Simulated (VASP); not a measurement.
# Si (P6_3/mmc) in VASP: a series of runs

Runs on Si. Level: r2SCAN. Tasks: single point.

Program: VASP 6.6.1. These are calculated values, not measurements. Logs are shortened: lines on timing, memory, paths and dates and some standing lists are left out, and cuts for length are marked.

**1. The cell of the first run**

It takes space group P6_3/mmc (No. 194, hexagonal). Conventional cell: a = 3.859 Å, b = 3.859 Å, c = 6.056 Å, α = 90.00°, β = 90.00°, γ = 120.00°. Si (site symmetry 3m) has 4 Si at 2.31 to 2.34 Å within 3.1 Å.

**2. Single point, r2SCAN (uniaxial strain along c: -4.5 %, then relaxed in part)**

Contents of POSCAR:

```
Si
1.0
    3.8585532084      0.0000000000      0.0000000000
   -1.9292766042      3.3416051003      0.0000000000
    0.0000000000      0.0000000000      6.0564380193
Si
4
Direct
    0.3333333344      0.6666666656      0.0593490763
    0.6666666656      0.3333333344      0.5593490763
    0.3333333344      0.6666666656      0.4406509237
    0.6666666656      0.3333333344      0.9406509237
```

Contents of INCAR.step1:

```
SYSTEM = Si
PREC = Accurate
ENCUT = 520
ISMEAR = 0
SIGMA = 0.02
LREAL = .False.
LASPH = .True.
NELM = 60
NBANDS = 16
GGA = PE
ALGO = Normal
EDIFF = 1E-4
LWAVE = .True.
LCHARG = .False.
```

Contents of INCAR.step2:

```
SYSTEM = Si
PREC = Accurate
ENCUT = 520
EDIFF = 1E-6
ISMEAR = 0
SIGMA = 0.02
LREAL = .False.
LASPH = .True.
NELM = 60
ALGO = Normal
ISIF = 2
LWAVE = .False.
LCHARG = .False.
METAGGA = R2SCAN
LMIXTAU = .True.
NBANDS = 16
ISTART = 1
```

Contents of KPOINTS:

```
regular mesh
0
Gamma
  12 12 4
  0 0 0
```

Potentials or basis: VASP PAW PBE potentials, release 64 (Si).

Launch:

```
cat potpaw_PBE.64/Si/POTCAR > POTCAR
cp INCAR.step1 INCAR
mpirun -np 1 vasp_std > vasp.out
cp INCAR.step2 INCAR
mpirun -np 1 vasp_std > vasp.out
```

OUTCAR:

```text
SYSTEM = Si
   PREC = Accurate
   ENCUT = 520
   EDIFF = 1E-6
   ISMEAR = 0
   LREAL = .False.
   LASPH = .True.
   NELM = 60
   ISIF = 2
   METAGGA = R2SCAN
   ISTART = 1

 ion  position               nearest neighbor table
   1  0.333  0.667  0.059-   3 2.31   4 2.34   4 2.34   4 2.34
   2  0.667  0.333  0.559-   4 2.31   3 2.34   3 2.34   3 2.34
   3  0.333  0.667  0.441-   1 2.31   2 2.34   2 2.34   2 2.34
   4  0.667  0.333  0.941-   2 2.31   1 2.34   1 2.34   1 2.34

  LATTYP: Found a hexagonal cell.
 ALAT       =     3.8585532084
 C/A-ratio  =     1.5696137107

  Lattice vectors:

 A1 = (   3.8585532084,   0.0000000000,   0.0000000000)
 A2 = (  -1.9292766042,   3.3416051003,   0.0000000000)
 A3 = (   0.0000000000,   0.0000000000,   6.0564380193)

Analysis of symmetry for initial positions (statically):
=====================================================================
 Subroutine PRICEL returns:
 Original cell was already a primitive cell.

 Routine SETGRP: Setting up the symmetry group for a
 hexagonal supercell.

 Subroutine GETGRP returns: Found 24 space group operations
 (whereof 12 operations were pure point group operations)
 out of a pool of 24 trial point group operations.

The static configuration has the point symmetry D_3d.
 The point group associated with its full space group is D_6h.

Analysis of symmetry for dynamics (positions and initial velocities):
=====================================================================
 Subroutine PRICEL returns:
 Original cell was already a primitive cell.

 Routine SETGRP: Setting up the symmetry group for a
 hexagonal supercell.

 Subroutine GETGRP returns: Found 24 space group operations
 (whereof 12 operations were pure point group operations)
 out of a pool of 24 trial point group operations.

The dynamic configuration has the point symmetry D_3d.
 The point group associated with its full space group is D_6h.

 Subroutine INISYM returns: Found 24 space group operations
 (whereof 12 operations are pure point group operations),
 and found     1 'primitive' translations

----------------------------------------------------------------------------------------

                                     Primitive cell

  volume of cell :      78.0903

  direct lattice vectors                    reciprocal lattice vectors
     3.858553208  0.000000000  0.000000000     0.259164497  0.149628692  0.000000000
    -1.929276604  3.341605100  0.000000000     0.000000000  0.299257384  0.000000000
     0.000000000  0.000000000  6.056438019     0.000000000  0.000000000  0.165113553

  length of vectors
     3.858553208  3.858553208  6.056438019     0.299257384  0.299257384  0.165113553

  position of ions in fractional coordinates (direct lattice)
     0.333333334  0.666666666  0.059349076
     0.666666666  0.333333334  0.559349076
     0.333333334  0.666666666  0.440650924
     0.666666666  0.333333334  0.940650924

  ion indices of the primitive-cell ions
   primitive index   ion index
                 1           1
                 2           2
                 3           3
                 4           4

----------------------------------------------------------------------------------------

 KPOINTS: regular mesh

Automatic generation of k-mesh.
 Grid dimensions read from file:
 generate k-points for:   12   12    4

 Generating k-lattice:

  Cartesian coordinates                     Fractional coordinates (reciprocal lattice)
     0.021597041  0.012469058  0.000000000     0.083333333  0.000000000  0.000000000
     0.000000000  0.024938115  0.000000000     0.000000000  0.083333333  0.000000000
     0.000000000  0.000000000  0.041278388     0.000000000  0.000000000  0.250000000

  Length of vectors
     0.024938115  0.024938115  0.041278388

  Shift w.r.t. Gamma in fractional coordinates (k-lattice)
     0.000000000  0.000000000  0.000000000

 Subroutine IBZKPT returns following result:
 ===========================================

 Found     57 irreducible k-points:

 Following reciprocal coordinates:
            Coordinates               Weight
  0.000000  0.000000  0.000000      1.000000
  0.083333  0.000000  0.000000      6.000000
  0.166667  0.000000  0.000000      6.000000
  0.250000  0.000000  0.000000      6.000000
  0.333333  0.000000  0.000000      6.000000
  0.416667  0.000000  0.000000      6.000000
[... 16 lines left out ...]
  0.250000  0.000000  0.250000     12.000000
  0.333333  0.000000  0.250000     12.000000
 [... further k-points ...]
   k-points           NKPTS =     57   k-points in BZ     NKDIM =     57   number of bands    NBANDS=     16
   number of dos      NEDOS =    301   number of ions     NIONS =      4
   total plane-waves  NPLWV =  43200
   dimension x,y,z NGX =    30 NGY =   30 NGZ =   48
   dimension x,y,z NGXF=    60 NGYF=   60 NGZF=   96
   ions per type =               4
   NGX,Y,Z   is equivalent  to a cutoff of  12.93, 12.93, 13.18 a.u.
   NGXF,Y,Z  is equivalent  to a cutoff of  25.85, 25.85, 26.35 a.u.
 SYSTEM =  Si
   PREC   = accura    normal or accurate (medium, high low for compatibility)
   ISTART =      1    job   : 0-new  1-cont  2-samecut
   ICHARG =      0    charge: 1-file 2-atom 10-const
   ISPIN  =      1    spin polarized calculation?
   LNONCOLLINEAR =      F non collinear calculations
   LSORBIT =      F    spin-orbit coupling
   LASPH  =      T    aspherical Exc in radial PAW
   ENCUT  =  520.0 eV  38.22 Ry    6.18 a.u.   7.17  7.17 11.26*2*pi/ulx,y,z
   NELM   =     60;   NELMIN=  2; NELMDL=  0     # of ELM steps
   EDIFF  = 0.1E-05   stopping-criterion for ELM
   LREAL  =      F    real-space projection
   EDIFFG = 0.1E-04   stopping-criterion for IOM
   NSW    =      0    number of steps for IOM
   IBRION =     -1    ionic relax: 0-MD 1-quasi-New 2-CG
   NFREE  =      0    steps in history (QN), initial steepest desc. (CG)
   ISIF   =      2    stress and relaxation
   ISYM   =      2    0-nonsym 1-usesym 2-fastsym
   POTIM  = 0.5000    time-step for ionic-motion
   TEBEG  =    0.0;   TEEND  =   0.0 temperature during run
   PSTRESS=    0.0 pullay stress
   NELECT =      16.0000    total number of electrons
   NUPDOWN=      -1.0000    fix difference up-down
   EMIN   =  10.00;   EMAX   =-10.00  energy-range for DOS
   EFERMI =   0.00;   METHOD = LEGACY
   ISMEAR =     0;   SIGMA  =   0.02  broadening in eV -4-tet -1-fermi 0-gaus
   EFERMI_NEDOS =   21; number of points for ismear=-14 and -15
   IALGO  =     38    algorithm
   IMIX   =      4    mixing-type and parameters
     AMIX     =   0.40;   BMIX     =  1.00
     AMIX_MAG =   1.60;   BMIX_MAG =  1.00
  volume/ion in A,a.u.               =      19.52       131.74
  Fermi-wavevector in a.u.,A,eV,Ry     =   0.965123  1.823817 12.673307  0.931462
  Thomas-Fermi vector in A             =   2.094813
   LORBIT       =      0    0 simple, 1 ext, 2 COOP (PROOUT), +10 PAW based schemes
   METAGGA = R2SCAN    functional components
   LHFCALC =     F    Hartree Fock is set to
   AEXX    =    0.0000 exact exchange contribution
   IVDW    =     0    specifies the selected vdW correction
   LEPSILON=     F    determine dielectric tensor
   LRPA    =     F    only Hartree local field effects (RPA)
 non-spin polarized calculation
 Gauss-broadening in eV      SIGMA  =   0.02
  energy-cutoff  :      520.00
  volume of cell :       78.09
 maximum number of plane-waves:      2130
 NGX is ok and might be reduce to    30
   NGX = 15   NGY = 15   NGZ = 23

 number of electron      16.0000001 magnetization

 Free energy of the ion-electron system (eV)
  ---------------------------------------------------
  ext. energy  EPLUGINS =         0.00000000
  ---------------------------------------------------
  free energy    TOTEN  =       -34.93641369 eV

  energy without entropy =      -34.93641369  energy(sigma->0) =      -34.93641369

 E-fermi :   6.3374     XC(G=0):  -9.9490

 val. band max:        6.2168782328   @ k =   0.0000   0.0000   0.0000
 cond. band min:       6.5365666508   @ k =   0.5000   0.0000   0.0000
 fundamental gap:      0.3196884180
 Fermi energy:         6.3373988223

 k-point     1 :       0.0000    0.0000    0.0000
  band No.  band energies     occupation
      1      -6.7296      2.00000
      2      -3.9409      2.00000
      3      -1.3065      2.00000
      4       4.2866      2.00000
      5       4.2866      2.00000
      6       6.1833      2.00000
[... 8 lines left out ...]
     15      10.7239      0.00000
     16      12.3005      0.00000

 k-point     2 :       0.0833    0.0000    0.0000
  band No.  band energies     occupation
      1      -6.6459      2.00000
      2      -3.8553      2.00000
      3      -1.2655      2.00000
      4       3.5971      2.00000
      5       4.1165      2.00000
      6       5.5890      2.00000
[... 8 lines left out ...]
     15      11.2526      0.00000
     16      11.8628      0.00000

 k-point     3 :       0.1667    0.0000    0.0000
  band No.  band energies     occupation
      1      -6.3969      2.00000
      2      -3.6003      2.00000
      3      -1.1754      2.00000
      4       2.3982      2.00000
      5       3.7349      2.00000
      6       4.3678      2.00000
[... 8 lines left out ...]
     15      11.9019      0.00000
     16      12.0026      0.00000

 k-point     4 :       0.2500    0.0000    0.0000
  band No.  band energies     occupation
      1      -5.9908      2.00000
      2      -3.1825      2.00000
      3      -1.1875      2.00000
      4       1.3829      2.00000
      5       3.0339      2.00000
      6       3.3288      2.00000
[... 8 lines left out ...]
     15      12.3354      0.00000
     16      13.1193      0.00000
[... 324 lines left out ...]
 k-point    22 :       0.1667    0.0000    0.2500
  band No.  band energies     occupation
      1      -6.1612      2.00000
      2      -4.4118      2.00000
      3      -0.0116      2.00000
      4       2.6783      2.00000
      5       3.4972      2.00000
      6       3.9295      2.00000
[... 8 lines left out ...]
     15      11.8275      0.00000
     16      12.6689      0.00000

 k-point    23 :       0.2500    0.0000    0.2500
  band No.  band energies     occupation
      1      -5.7567      2.00000
      2      -4.0155      2.00000
      3      -0.2170      2.00000
      4       1.8649      2.00000
      5       2.2616      2.00000
      6       3.5261      2.00000
[... 8 lines left out ...]
     15      12.4991      0.00000
     16      12.8738      0.00000

 k-point    24 :       0.3333    0.0000    0.2500
  band No.  band energies     occupation
      1      -5.2179      2.00000
      2      -3.5040      2.00000
      3      -0.9248      2.00000
      4       1.0230      2.00000
      5       1.7986      2.00000
      6       3.1980      2.00000
[... 8 lines left out ...]
     15      13.5677      0.00000
     16      13.9140      0.00000

 [... further k-points ...]
[... 5 lines left out ...]
  --------------------------------------------------------------------------------------
  -------------------------------------------------------------------------------------
  Total       -0.1242527     -0.1242527      5.0090416      0.0000000     -0.0000000      0.0000000
  in kB       -2.5492908     -2.5492908    102.7704658      0.0000000     -0.0000000      0.0000000
  external PRESSURE =      32.5572947 kB  Pullay stress =       0.0000000 kB

 VOLUME and BASIS-vectors are now :
 -----------------------------------------------------------------------------
  energy-cutoff  :      520.00
  volume of cell :       78.09
      direct lattice vectors                 reciprocal lattice vectors
     3.858553208  0.000000000  0.000000000     0.259164497  0.149628692  0.000000000
    -1.929276604  3.341605100  0.000000000     0.000000000  0.299257384  0.000000000
     0.000000000  0.000000000  6.056438019     0.000000000  0.000000000  0.165113553

 POSITION                                       TOTAL-FORCE (eV/Angst)
 -----------------------------------------------------------------------------------
      0.00000      2.22774      0.35944         0.000000     -0.000000      0.002756
      1.92928      1.11387      3.38766        -0.000000      0.000000      0.002756
      0.00000      2.22774      2.66878         0.000000     -0.000000     -0.002756
      1.92928      1.11387      5.69699        -0.000000      0.000000     -0.002756
 -----------------------------------------------------------------------------------
    total drift:                               -0.000000      0.000000     -0.000000

  FREE ENERGIE OF THE ION-ELECTRON SYSTEM (eV)
  ---------------------------------------------------
  free  energy   TOTEN  =       -34.9364136876 eV

  energy  without entropy=      -34.9364136876  energy(sigma->0) =      -34.93641369
```

It took 5.2 min on 1 thread of Intel Xeon Platinum 8375C at 2.90GHz (Ice Lake), shared host; peak memory 0.22 GiB.

What came out:

```yaml
Free_energy: -34.9364 eV
Pressure: 3.3 GPa
Band_gap_on_the_k_mesh: 0.32 eV, indirect (least direct gap 0.85 eV)
```

Forces on the atoms (eV/Å):
```
Si   0.000  0.000  0.003
Si   0.000  0.000  0.003
Si   0.000  0.000 -0.003
Si   0.000  0.000 -0.003
```

Caveat: the cell differs from its parent crystal (uniaxial strain along c: -4.5 %, then relaxed in part); the PAW data sets were made with another functional, which shifts forces and pressure a little.

(Continued in part 2 of 2.)
